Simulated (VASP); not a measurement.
**CuS: density of states with rev-vdW-DF2**

The system is CuS.

```
Cu S
1.0
     0.00000    2.43990    2.43990
     2.43990    0.00000    2.43990
     2.43990    2.43990    0.00000
Cu S
1 1
Direct
  0.00000 0.00000 0.00000
  0.50000 0.50000 0.50000
```

Measurements of this composition are mostly on another form, of space group No. 194.

| Quantity | Value |
| --- | --- |
| Program | VASP 6.6.1 |
| Task | density of states |
| Functional | rev-vdW-DF2 |
| Potentials or basis | VASP PAW PBE potentials, release 64 (Cu_sv_GW, S_GW) |
| Cutoff | 600 eV |
| k mesh | 9 × 9 × 9 |
| Occupations | fermi-dirac, width 0.1 eV |
| Spin | no spin polarisation |
| k mesh for the DOS | 14 × 14 × 14 |
| Further INCAR settings | ALGO = Normal; EDIFF = 1e-07 |

The valence electrons inside the program's atomic spheres are Cu 17.54; S 3.67.

Levels at points of the mesh, in eV from the Fermi level:
```tsv
k point	band 11	band 12	band 13	band 14	band 15	band 16
(0.00, 0.00, 0.00)	-0.78	-0.78	-0.78	3.76	9.72	9.72
(0.50, 0.00, 0.00)	-2.14	1.09	1.09	4.39	6.33	6.33
(0.50, 0.50, 0.00)	-2.34	-2.34	-1.94	1.19	6.22	13.34
```

States per cell in windows of 0.5 eV (zero at the Fermi level; states under -8 eV left out):
| from (eV) | total | Cu1_d | S2_p | Cu1_p | Cu1_s | S2_d | S2_s |
| --- | --- | --- | --- | --- | --- | --- | --- |
| -8.0 | 0.00 | 0.00 | 0.00 | 0.00 | 0.00 | 0.00 | 0.00 |
| -7.5 | 0.00 | 0.00 | 0.00 | 0.00 | 0.00 | 0.00 | 0.00 |
| -7.0 | 0.16 | 0.01 | 0.04 | 0.00 | 0.02 | 0.00 | 0.00 |
| -6.5 | 0.37 | 0.03 | 0.10 | 0.01 | 0.03 | 0.00 | 0.01 |
| -6.0 | 1.00 | 0.10 | 0.29 | 0.04 | 0.05 | 0.00 | 0.02 |
| -5.5 | 0.27 | 0.05 | 0.08 | 0.01 | 0.01 | 0.00 | 0.01 |
| -5.0 | 0.65 | 0.16 | 0.18 | 0.03 | 0.01 | 0.00 | 0.01 |
| -4.5 | 1.84 | 0.85 | 0.41 | 0.04 | 0.01 | 0.00 | 0.00 |
| -4.0 | 1.29 | 0.68 | 0.25 | 0.03 | 0.00 | 0.01 | 0.00 |
| -3.5 | 0.46 | 0.29 | 0.06 | 0.01 | 0.00 | 0.00 | 0.00 |
| -3.0 | 2.16 | 1.87 | 0.05 | 0.01 | 0.00 | 0.01 | 0.00 |
| -2.5 | 3.88 | 3.44 | 0.09 | 0.01 | 0.03 | 0.01 | 0.01 |
| -2.0 | 1.34 | 0.90 | 0.16 | 0.03 | 0.03 | 0.01 | 0.03 |
| -1.5 | 0.78 | 0.41 | 0.17 | 0.03 | 0.01 | 0.01 | 0.01 |
| -1.0 | 0.72 | 0.30 | 0.21 | 0.03 | 0.01 | 0.01 | 0.01 |
| -0.5 | 0.57 | 0.23 | 0.18 | 0.02 | 0.00 | 0.00 | 0.01 |
| 0.0 | 0.58 | 0.22 | 0.20 | 0.02 | 0.00 | 0.00 | 0.01 |
| 0.5 | 0.44 | 0.17 | 0.17 | 0.01 | 0.00 | 0.00 | 0.00 |
| 1.0 | 0.01 | 0.00 | 0.00 | 0.00 | 0.00 | 0.00 | 0.00 |
| 1.5 | 0.04 | 0.00 | 0.00 | 0.00 | 0.01 | 0.00 | 0.00 |
| 2.0 | 0.07 | 0.00 | 0.00 | 0.00 | 0.02 | 0.01 | 0.00 |
| 2.5 | 0.09 | 0.00 | 0.01 | 0.01 | 0.03 | 0.01 | 0.00 |
| 3.0 | 0.13 | 0.00 | 0.01 | 0.01 | 0.03 | 0.01 | 0.00 |
| 3.5 | 0.17 | 0.01 | 0.02 | 0.02 | 0.04 | 0.02 | 0.01 |
| 4.0 | 0.27 | 0.01 | 0.03 | 0.03 | 0.06 | 0.03 | 0.01 |
| 4.5 | 0.47 | 0.02 | 0.06 | 0.06 | 0.08 | 0.05 | 0.02 |
| 5.0 | 0.43 | 0.01 | 0.04 | 0.06 | 0.05 | 0.04 | 0.04 |
| 5.5 | 0.30 | 0.01 | 0.03 | 0.04 | 0.04 | 0.03 | 0.03 |
| 6.0 | 0.41 | 0.02 | 0.04 | 0.08 | 0.02 | 0.05 | 0.02 |
| 6.5 | 0.60 | 0.04 | 0.04 | 0.10 | 0.01 | 0.09 | 0.02 |
| 7.0 | 0.79 | 0.05 | 0.07 | 0.12 | 0.01 | 0.12 | 0.02 |
| 7.5 | 0.54 | 0.02 | 0.05 | 0.10 | 0.01 | 0.09 | 0.01 |

It took 120 s on 1 thread of Intel(R) Xeon(R) Platinum 8488C (Sapphire Rapids), with other jobs on the host, peak memory 0.38 GiB.

Caveat: the run has no spin polarisation.
